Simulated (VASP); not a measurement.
# CuTe: the relaxed cell at several levels of theory, part 2 of 2

Aim: relax CuTe at several levels of theory and compare the cells. The starting structure is a measured crystal structure from the Crystallography Open Database. The first relaxation on each setting starts from this cell expanded by 3 % in volume.

VASP 6.6.1.

Results so far: PBEsol 21.97 Å³ an atom; LDA 21.25 Å³ an atom.

## 4. Relaxation with PBE

Level of this step: PBE, spin-polarised from an antiferromagnetic start; plane waves and PAW (Te, Cu) (VASP).

PBE, the usual starting point, adds the gradient of the density. This run starts from the cell of an earlier relaxation, which isn't shown and hadn't converged.

INCAR reads:

```
SYSTEM = CuTe
PREC = Accurate
ENCUT = 450
EDIFF = 1E-06
NELM = 100
ISMEAR = 0
SIGMA = 0.05
LREAL = .FALSE.
ALGO = Normal
GGA = PE
NBANDS = 25
ISPIN = 2
MAGMOM = 0 0 0.6 -0.6
LASPH = .TRUE.
LMAXMIX = 4
LORBIT = 11
LWAVE = .FALSE.
LCHARG = .FALSE.
KPAR = 8
IBRION = 2
NSW = 50
ISIF = 3
EDIFFG = -0.006
```

POSCAR reads:

```
CuTe
1.0
    3.2801245572      0.0000000000      0.0000000000
    0.0000000000      4.0115597871      0.0000000000
    0.0000000000      0.0000000000      7.4163929182
Te Cu
2 2
Direct
    0.5000000000      0.5000000000      0.7602398223
    0.0000000000      0.0000000000      0.2397601777
    0.5000000000      0.0000000000      0.5345078304
    0.0000000000      0.5000000000      0.4654921696
```

KPOINTS reads:

```
Automatic mesh
0
Gamma
10 8 6
0 0 0
```

PAW data sets: Te and Cu (PBE family, release 64).

On the command line:

```console
mpirun -np 8 vasp_std
```

The program printed:

```text
[banner, memory and clock lines left out]
running    8 mpi-ranks, on    1 nodes
[...]
[... a notice as in an earlier step ...]

 LDA part: xc-table for (Slater+PW92), standard interpolation
 POSCAR, INCAR and KPOINTS ok, starting setup
[...]
entering main loop
       N       E                     dE             d eps       ncg     rms          rms(c)
DAV:   1     0.225158753604E+03    0.22516E+03   -0.12852E+04 12000   0.135E+03
DAV:   2     0.130910920229E+01   -0.22385E+03   -0.21173E+03 12035   0.287E+02
DAV:   3    -0.148938342168E+02   -0.16203E+02   -0.15563E+02 15674   0.999E+01
DAV:   4    -0.155490453055E+02   -0.65521E+00   -0.65358E+00 16209   0.176E+01
[...]
DAV:  13    -0.140111004750E+02   -0.19179E-03   -0.26334E-03 16449   0.435E-01    0.169E-01
DAV:  14    -0.140110993749E+02    0.11002E-05   -0.43446E-05 17527   0.519E-02    0.155E-01
DAV:  15    -0.140110994245E+02   -0.49607E-07   -0.54559E-07  8308   0.738E-03
   1 F= -.14011099E+02 E0= -.14010226E+02  d E =-.140111E+02  mag=     0.0000
[...]
4 F= -.14010921E+02 E0= -.14010062E+02  d E =0.178724E-03  mag=     0.0000
   7 F= -.14011074E+02 E0= -.14010206E+02  d E =0.253541E-04  mag=    -0.0000
  10 F= -.14011074E+02 E0= -.14010207E+02  d E =0.255216E-04  mag=     0.0000
  13 F= -.14011084E+02 E0= -.14010217E+02  d E =-.101520E-04  mag=    -0.0000
  16 F= -.14011184E+02 E0= -.14010341E+02  d E =-.823227E-05  mag=     0.0000
  19 F= -.14011202E+02 E0= -.14010363E+02  d E =-.265769E-04  mag=     0.0000
  22 F= -.14011206E+02 E0= -.14010367E+02  d E =-.306712E-04  mag=    -0.0000
  25 F= -.14011219E+02 E0= -.14010380E+02  d E =-.122496E-04  mag=    -0.0000
  28 F= -.14011223E+02 E0= -.14010384E+02  d E =-.462422E-05  mag=    -0.0000
  31 F= -.14011238E+02 E0= -.14010397E+02  d E =-.796796E-05  mag=     0.0000
  34 F= -.14011270E+02 E0= -.14010419E+02  d E =-.398420E-04  mag=    -0.0000
  37 F= -.14011287E+02 E0= -.14010431E+02  d E =-.169936E-04  mag=     0.0000
  40 F= -.14011286E+02 E0= -.14010430E+02  d E =-.161046E-04  mag=     0.0000
  43 F= -.14011286E+02 E0= -.14010432E+02  d E =-.619202E-06  mag=    -0.0000
  45 F= -.14011298E+02 E0= -.14010448E+02  d E =-.114144E-04  mag=     0.0000
  46 F= -.14011303E+02 E0= -.14010460E+02  d E =-.171615E-04  mag=     0.0000
[...]
reached required accuracy - stopping structural energy minimisation
```

It took 13 min on 8 MPI ranks of Intel Xeon Platinum 8488C (Sapphire Rapids), shared host; peak memory 4.1 GiB.

OUTCAR, selected parts (step 4):

```text
  Total       -0.0147302      0.0054038      0.0097907      0.0000000      0.0000000      0.0000000
  in kB       -0.2413112      0.0885251      0.1603915      0.0000000      0.0000000      0.0000000
  external PRESSURE =       0.0025351 kB  Pullay stress =       0.0000000 kB

 POSITION                                       TOTAL-FORCE (eV/Angst)
 -----------------------------------------------------------------------------------
      1.64158      2.00293      5.64836         0.000000      0.000000     -0.002263
      0.00000      0.00000      1.78791         0.000000      0.000000      0.002263
      1.64158      0.00000      3.97013         0.000000      0.000000     -0.004396
      0.00000      2.00293      3.46615         0.000000      0.000000      0.004396
 -----------------------------------------------------------------------------------
    total drift:                                0.000000      0.000000     -0.000000

  FREE ENERGIE OF THE ION-ELECTRON SYSTEM (eV)
  ---------------------------------------------------
  free  energy   TOTEN  =       -14.0113034267 eV

  energy  without entropy=      -14.0096165526  energy(sigma->0) =      -14.01045999

 magnetization (x)
# of ion       s       p       d       tot
------------------------------------------
    1        0.000  -0.000   0.000   0.000
    2       -0.000   0.000  -0.000  -0.000
    3        0.000   0.000  -0.000   0.000
    4       -0.000  -0.000   0.000  -0.000
--------------------------------------------------
tot          0.000   0.000   0.000   0.000

[... 2 parts as in an earlier step ...]

[... 2 further parts left out ...]
[key lines of the parts left out:]
E-fermi :   5.5030
```

The log as kept lacks single lines of electronic cycles.

Logs of long relaxations may skip ionic steps without a mark.

With PBE the relaxed cell holds 24.450 Å³ an atom, +8.91 % against the measured cell, with a = 3.283 Å, b = 4.006 Å and c = 7.436 Å. That is +11.29 % from PBEsol.

## 5. Relaxation with PBEsol + D3(BJ)

D3 with Becke-Johnson damping keeps a finite attraction at short range. This run starts from the cell of an earlier relaxation, which isn't shown; the restart sets up the plane waves anew.

Edit INCAR of step 4 so:

```diff
@@ -9,3 +9,4 @@
 ALGO = Normal
-GGA = PE
+GGA = PS
+IVDW = 12
 NBANDS = 25
```

POSCAR reads:

```
CuTe
1.0
    3.1033254574      0.0000000000      0.0000000000
    0.0000000000      3.9278101487      0.0000000000
    0.0000000000      0.0000000000      6.5363292181
Te Cu
2 2
Direct
    0.5000000000      0.5000000000      0.7943087120
    0.0000000000      0.0000000000      0.2056912880
    0.5000000000      0.0000000000      0.5429306374
    0.0000000000      0.5000000000      0.4570693626
```

KPOINTS is that of step 4.

On the command line:

```console
mpirun -np 8 vasp_std
```

The program printed:

```text
[banner, memory and clock lines left out]
running    8 mpi-ranks, on    1 nodes
[...]
[... a notice as in an earlier step ...]

 [... a notice as in an earlier step ...]

 LDA part: xc-table for (Slater+PW92), standard interpolation
 POSCAR, INCAR and KPOINTS ok, starting setup
[...]
entering main loop
       N       E                     dE             d eps       ncg     rms          rms(c)
DAV:   1     0.223150771962E+03    0.22315E+03   -0.13019E+04 12000   0.144E+03
DAV:   2    -0.140962565033E+01   -0.22456E+03   -0.21293E+03 12044   0.298E+02
DAV:   3    -0.171474877467E+02   -0.15738E+02   -0.15106E+02 15629   0.101E+02
DAV:   4    -0.177163129900E+02   -0.56883E+00   -0.56718E+00 16344   0.169E+01
[...]
DAV:  17    -0.157861282706E+02    0.26934E-05   -0.51700E-06 12642   0.141E-02    0.568E-02
DAV:  18    -0.157861266491E+02    0.16214E-05   -0.11499E-06  9399   0.164E-02    0.328E-02
DAV:  19    -0.157861263929E+02    0.25626E-06   -0.32539E-06 12054   0.977E-03
[...]
3 F= -.17712428E+02 E0= -.17711345E+02  d E =-.830683E-04  mag=     0.0000
   4 F= -.17712426E+02 E0= -.17711341E+02  d E =-.816750E-04  mag=    -0.0000
   5 F= -.17712428E+02 E0= -.17711344E+02  d E =-.832262E-04  mag=    -0.0000
   6 F= -.17712428E+02 E0= -.17711344E+02  d E =-.833209E-04  mag=    -0.0000
   7 F= -.17712429E+02 E0= -.17711347E+02  d E =-.839130E-04  mag=    -0.0000
   8 F= -.17712348E+02 E0= -.17711249E+02  d E =0.809380E-04  mag=     0.0000
   9 F= -.17712405E+02 E0= -.17711313E+02  d E =0.236091E-04  mag=    -0.0000
  10 F= -.17712419E+02 E0= -.17711330E+02  d E =0.969193E-05  mag=    -0.0000
  11 F= -.17712423E+02 E0= -.17711335E+02  d E =0.565729E-05  mag=    -0.0000
  12 F= -.17712428E+02 E0= -.17711342E+02  d E =0.993758E-06  mag=     0.0000
  13 F= -.17712428E+02 E0= -.17711342E+02  d E =0.102536E-05  mag=    -0.0000
  14 F= -.17712437E+02 E0= -.17711355E+02  d E =-.917235E-05  mag=    -0.0000
  15 F= -.17712436E+02 E0= -.17711353E+02  d E =-.800945E-05  mag=    -0.0000
  16 F= -.17712437E+02 E0= -.17711354E+02  d E =-.887133E-05  mag=     0.0000
  17 F= -.17712446E+02 E0= -.17711364E+02  d E =-.949694E-05  mag=    -0.0000
  18 F= -.17712461E+02 E0= -.17711377E+02  d E =-.242304E-04  mag=    -0.0000
[...]
reached required accuracy - stopping structural energy minimisation
```

Elapsed: 4.6 min, on 8 MPI ranks; peak memory 3.6 GiB.

Parts of OUTCAR (step 5):

```text
 Edisp (eV)   -1.93042

 Edisp (eV)   -1.93056

  Total       0.00820     0.01946     0.00024     0.00000     0.00000     0.00000
  in kB       0.16525     0.39221     0.00484     0.00000     0.00000     0.00000
  external pressure =        0.19 kB  Pullay stress =        0.00 kB

 POSITION                                       TOTAL-FORCE (eV/Angst)
 -----------------------------------------------------------------------------------
      1.55047      1.96263      5.18923         0.000000      0.000000      0.004688
      0.00000      0.00000      1.34201         0.000000      0.000000     -0.004688
      1.55047      0.00000      3.54636         0.000000      0.000000      0.002473
      0.00000      1.96263      2.98488         0.000000      0.000000     -0.002473
 -----------------------------------------------------------------------------------
    total drift:                                0.000000      0.000000     -0.000000

  FREE ENERGIE OF THE ION-ELECTRON SYSTEM (eV)
  ---------------------------------------------------
  free  energy   TOTEN  =       -17.7124608114 eV

  energy  without entropy=      -17.7102934485  energy(sigma->0) =      -17.71137713

 magnetization (x)
# of ion       s       p       d       tot
------------------------------------------
    1        0.000  -0.000  -0.000  -0.000
    2       -0.000   0.000   0.000   0.000
    3        0.000  -0.000   0.000   0.000
    4       -0.000   0.000  -0.000  -0.000
--------------------------------------------------
tot          0.000   0.000   0.000   0.000

[... 2 parts as in an earlier step ...]

[... 2 further parts left out ...]
[key lines of the parts left out:]
E-fermi :   7.9014
```

With PBEsol + D3(BJ) the relaxed cell holds 19.875 Å³ an atom, -11.48 % against the measured cell, with a = 3.101 Å, b = 3.925 Å and c = 6.531 Å. That is -9.54 % from PBEsol.

## 6. Relaxation with r2SCAN

r2SCAN adds the kinetic-energy density, costs more than a GGA and is run with LASPH. This run starts from the cell of an earlier relaxation, which isn't shown and was stopped at its time limit.

Edit INCAR of step 5 so:

```diff
@@ -9,4 +9,4 @@
 ALGO = Normal
-GGA = PS
-IVDW = 12
+METAGGA = R2SCAN
+LASPH = .TRUE.
 NBANDS = 25
@@ -14,3 +14,2 @@
 MAGMOM = 0 0 0.6 -0.6
-LASPH = .TRUE.
 LMAXMIX = 4
```

POSCAR reads:

```
CuTe
1.0
    3.2970974817      0.0000000000      0.0000000000
    0.0000000000      3.9724346581      0.0000000000
    0.0000000000      0.0000000000      7.1852376532
Te Cu
2 2
Direct
    0.5000000000      0.5000000000      0.7652844335
    0.0000000000      0.0000000000      0.2347155665
    0.5000000000      0.0000000000      0.5308253430
    0.0000000000      0.5000000000      0.4691746570
```

KPOINTS is that of step 5.

On the command line:

```console
mpirun -np 8 vasp_std
```

The program printed:

```text
[banner, memory and clock lines left out]
running    8 mpi-ranks, on    1 nodes
[...]
[... a notice as in an earlier step ...]

 [... a notice as in an earlier step ...]

 LDA part: xc-table for (None), standard interpolation
 POSCAR, INCAR and KPOINTS ok, starting setup
[...]
entering main loop
       N       E                     dE             d eps       ncg     rms          rms(c)
DAV:   1     0.169009100854E+03    0.16901E+03   -0.13344E+04 12000   0.142E+03
DAV:   2    -0.620532855285E+02   -0.23106E+03   -0.21882E+03 12076   0.298E+02
DAV:   3    -0.787829232566E+02   -0.16730E+02   -0.16123E+02 15614   0.105E+02
DAV:   4    -0.793808176231E+02   -0.59789E+00   -0.59630E+00 15594   0.176E+01
[...]
DAV:  14    -0.728119310612E+02   -0.22175E-04   -0.18958E-04 19146   0.162E-01    0.348E-02
DAV:  15    -0.728119328331E+02   -0.17719E-05   -0.13100E-05 13890   0.243E-02    0.381E-02
DAV:  16    -0.728119330204E+02   -0.18724E-06   -0.16893E-06 11016   0.311E-02
[...]
4 F= -.72811899E+02 E0= -.72810934E+02  d E =0.342294E-04  mag=    -0.0000
   5 F= -.72811959E+02 E0= -.72810997E+02  d E =-.259514E-04  mag=    -0.0000
   6 F= -.72812586E+02 E0= -.72811603E+02  d E =-.626542E-03  mag=    -0.0000
   7 F= -.72813463E+02 E0= -.72812417E+02  d E =-.150446E-02  mag=     0.0000
   8 F= -.72813471E+02 E0= -.72812417E+02  d E =-.151203E-02  mag=    -0.0000
   9 F= -.72813618E+02 E0= -.72812560E+02  d E =-.146948E-03  mag=     0.0000
  10 F= -.72813914E+02 E0= -.72812843E+02  d E =-.442744E-03  mag=    -0.0000
  11 F= -.72813898E+02 E0= -.72812790E+02  d E =-.427118E-03  mag=    -0.0000
  12 F= -.72814006E+02 E0= -.72812918E+02  d E =-.534845E-03  mag=    -0.0000
  13 F= -.72814104E+02 E0= -.72813038E+02  d E =-.981609E-04  mag=    -0.0000
  14 F= -.72814096E+02 E0= -.72813036E+02  d E =-.902070E-04  mag=    -0.0000
  15 F= -.72814102E+02 E0= -.72813038E+02  d E =-.962423E-04  mag=    -0.0000
  16 F= -.72814170E+02 E0= -.72813123E+02  d E =-.678525E-04  mag=    -0.0000
[...]
hard stop encountered!  aborting job ...
[...]
|     The electronic self-consistency was not achieved in the given           |
[...]
soft stop encountered!  aborting job ...
  17 F= -.72814371E+02 E0= -.72813309E+02  d E =-.212276E-02  mag=    -0.0000
 deleting file STOPCAR
```

Wall time 26 min (8 MPI ranks); peak memory 3.9 GiB.

The run was stopped at its time limit, after 17 ionic steps.

## 7. Relaxation with PBEsol+U (Cu d 7 eV)

The U is chosen by hand, not computed for this crystal, and pushes the named shell towards whole occupations. This run starts from the cell of an earlier relaxation, which isn't shown; the restart sets up the plane waves anew.

Edit INCAR of step 6 so:

```diff
@@ -9,4 +9,3 @@
 ALGO = Normal
-METAGGA = R2SCAN
-LASPH = .TRUE.
+GGA = PS
 NBANDS = 25
@@ -14,2 +13,9 @@
 MAGMOM = 0 0 0.6 -0.6
+LDAU = .TRUE.
+LDAUTYPE = 2
+LDAUL = -1 2
+LDAUU = 0 7
+LDAUJ = 0 0
+LDAUPRINT = 1
+LASPH = .TRUE.
 LMAXMIX = 4
```

POSCAR reads:

```
CuTe
1.0
    3.1616498714      0.0000000000      0.0000000000
    0.0000000000      3.9249810204      0.0000000000
    0.0000000000      0.0000000000      7.0021609698
Te Cu
2 2
Direct
    0.5000000000      0.5000000000      0.7748734907
    0.0000000000      0.0000000000      0.2251265093
    0.5000000000      0.0000000000      0.5350733662
    0.0000000000      0.5000000000      0.4649266338
```

KPOINTS is that of step 6.

On the command line:

```console
mpirun -np 8 vasp_std
```

The program printed:

```text
[... set-up lines as in an earlier step ...]
 entering main loop
       N       E                     dE             d eps       ncg     rms          rms(c)
DAV:   1     0.232854303033E+03    0.23285E+03   -0.13416E+04 12000   0.145E+03
DAV:   2     0.794797622291E+01   -0.22491E+03   -0.21487E+03 12137   0.302E+02
DAV:   3    -0.112286204591E+02   -0.19177E+02   -0.18742E+02 15123   0.114E+02
DAV:   4    -0.118663424807E+02   -0.63772E+00   -0.63632E+00 16159   0.189E+01
[...]
DAV:  13    -0.116526345229E+02   -0.25312E-05   -0.21046E-05 17687   0.511E-02    0.154E-02
DAV:  14    -0.116526359515E+02   -0.14286E-05   -0.73272E-07 10956   0.219E-02    0.512E-03
DAV:  15    -0.116526361442E+02   -0.19271E-06   -0.33495E-07  6932   0.174E-02
   1 F= -.11652636E+02 E0= -.11651228E+02  d E =-.116526E+02  mag=     0.0000
[...]
2 F= -.11652682E+02 E0= -.11651278E+02  d E =-.458275E-04  mag=     0.0000
[...]
3 F= -.11652672E+02 E0= -.11651269E+02  d E =-.360026E-04  mag=     0.0000
[...]
hard stop encountered!  aborting job ...
[...]
soft stop encountered!  aborting job ...
   4 F= -.11652724E+02 E0= -.11651321E+02  d E =-.280625E-02  mag=    -0.0000
 deleting file STOPCAR
```

Wall time 2.3 min (8 MPI ranks); peak memory 3.6 GiB.

The run was stopped at its time limit, after 4 ionic steps.

## 8. The runs compared

```tsv
level	ended	volume (Å³/atom)	against the measured cell (%)	a (Å)	b (Å)	c (Å)	pressure left (GPa)	core minutes
PBEsol	converged	21.971	-2.14	3.2099	3.9351	6.9575	0.01	150.0
LDA	converged	21.249	-5.35	3.1932	3.8792	6.8618	0.01	90.5
PBE	converged	24.45	8.91	3.2832	4.0059	7.4363	0.0	246.0
PBEsol + D3(BJ)	converged	19.875	-11.48	3.1009	3.9253	6.5312	0.02	107.0
r2SCAN	cut off by time	-	-	-	-	-	-	410.0
PBEsol+U (Cu d 7 eV)	cut off by time	-	-	-	-	-	-	103.0
```

Core minutes are wall time times ranks, summed over the relaxations behind a row (those for a bulk modulus apart), on shared hosts.

## 9. Results

- volume, PBEsol: 21.97 Å³/atom
- volume, LDA: 21.25 Å³/atom
- volume, PBE: 24.45 Å³/atom
- volume, PBEsol + D3(BJ): 19.87 Å³/atom

What this shows: Across 4 levels the volume of CuTe spans 23.0 %, from 19.87 Å³ an atom (PBEsol + D3(BJ)) to 24.45 Å³ (PBE). Against the measured volume of the starting structure, PBEsol comes nearest (-2.1 %) and PBEsol + D3(BJ) lies farthest (-11.5 %). The measured cell holds zero-point expansion and, unless it was taken cold, thermal expansion, which the runs lack, so small differences decide nothing. Adding D3(BJ) to PBEsol changes the volume by -9.5 %. All runs keep the symmetry of the start, so they can't find a distortion of lower symmetry. No result to use came from r2SCAN and PBEsol+U (Cu d 7 eV). Further runs on this material are not shown.

[Lines on the potential files, build, host, timing and source positions are cut from VASP's logs without a mark.]

[Logs are printed without paths, hosts, clocks, repeated set-up lines and the standing remarks that a program may print on its own settings, such as how far it seeks lower states.]

[Hosts, paths, dates, database ids (printed as entryN), source tags and the programs' standing remarks are cut or masked in the printed files.]
